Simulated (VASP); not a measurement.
# GaN: G0W0 on PBE, by volume over the given one and cell

GaN, P6_3mc (no. 186), 4 atoms in the cell. PBE, GW; PAW potentials Ga_d_GW, N_GW (PBE set).

| Volume over the given one | Cell | Quasiparticle gap on the mesh (eV) | Gap of the starting point on the mesh (eV) | Quasiparticle gap at the zone centre (eV) | Starting gap at the zone centre (eV) | Correction of the gap between the band edges on the mesh (eV) | Time (s) |
|---|---|---|---|---|---|---|---|
| 0.94 | scale = 0.94 | 3.54 | 2.36 | 3.54 | 2.36 | 1.18 | 83 |
| 0.97 | scale = 0.97 | 3.26 | 2.15 | 3.26 | 2.15 | 1.12 | 66 |
| 1 | as given | 2.98 | 1.94 | 2.98 | 1.94 | 1.04 | 58 |
| 1.03 | scale = 1.03 | 2.71 | 1.74 | 2.71 | 1.74 | 0.97 | 62 |

Limits: the gaps are those between levels on the 3 × 3 × 2 mesh, and the dielectric constant is that of this mesh, not the crystal's own; the mesh is coarse, so gaps may be off by 0.1 eV or more.

## Input of the first row

INCAR.step1:
```
SYSTEM = GaN
ALGO = Normal
EDIFF = 1E-8
ENCUT = 500
GGA = PE
ISMEAR = 0
KPAR = 2
LASPH = .True.
LCHARG = .False.
LREAL = .False.
LWAVE = .True.
NELM = 150
PREC = Accurate
SIGMA = 0.05
```

INCAR.step2, as INCAR.step1 but for:
```
- ALGO = Normal
- NELM = 150
+ ALGO = Exact
+ ISTART = 1
+ LOPTICS = .True.
+ NBANDS = 212
+ NELM = 1
```

INCAR.step3:
```
SYSTEM = GaN
ALGO = EVGW0
ENCUT = 500
ENCUTGW = 160
GGA = PE
ISMEAR = 0
ISTART = 1
KPAR = 2
LASPH = .True.
LCHARG = .False.
LREAL = .False.
LWAVE = .False.
NBANDS = 212
NBANDSGW = 22
NELMGW = 1
NOMEGA = 96
OMEGAMAX = 20
PREC = Accurate
PRECFOCK = Fast
SIGMA = 0.05
```

KPOINTS:
```
k-points
0
Gamma
  3 3 2
```

POSCAR:
```
GaN
1.0
    3.1150838257      0.0000000000      0.0000000000
   -1.5575419129      2.6977417280      0.0000000000
    0.0000000000      0.0000000000      5.0605418376
Ga N
2 2
Direct
    0.6666666667      0.3333333333      0.5000000000
    0.3333333333      0.6666666667      0.0000000000
    0.6666666667      0.3333333333      0.8750000000
    0.3333333333      0.6666666667      0.3750000000
```

Commands (each step's output is kept before the next begins):
```
cat potpaw_PBE.64/Ga_d_GW/POTCAR potpaw_PBE.64/N_GW/POTCAR > POTCAR
cp INCAR.step1 INCAR
mpirun -np 4 vasp_std > vasp.out
cp INCAR.step2 INCAR
mpirun -np 4 vasp_std > vasp.out
cp INCAR.step3 INCAR
mpirun -np 4 vasp_std > vasp.out
```

VASP 6.6.1 took 83 s on 4 cores (Intel Xeon Platinum 8259CL @ 2.50GHz (Skylake/Cascade Lake)), a shared host.
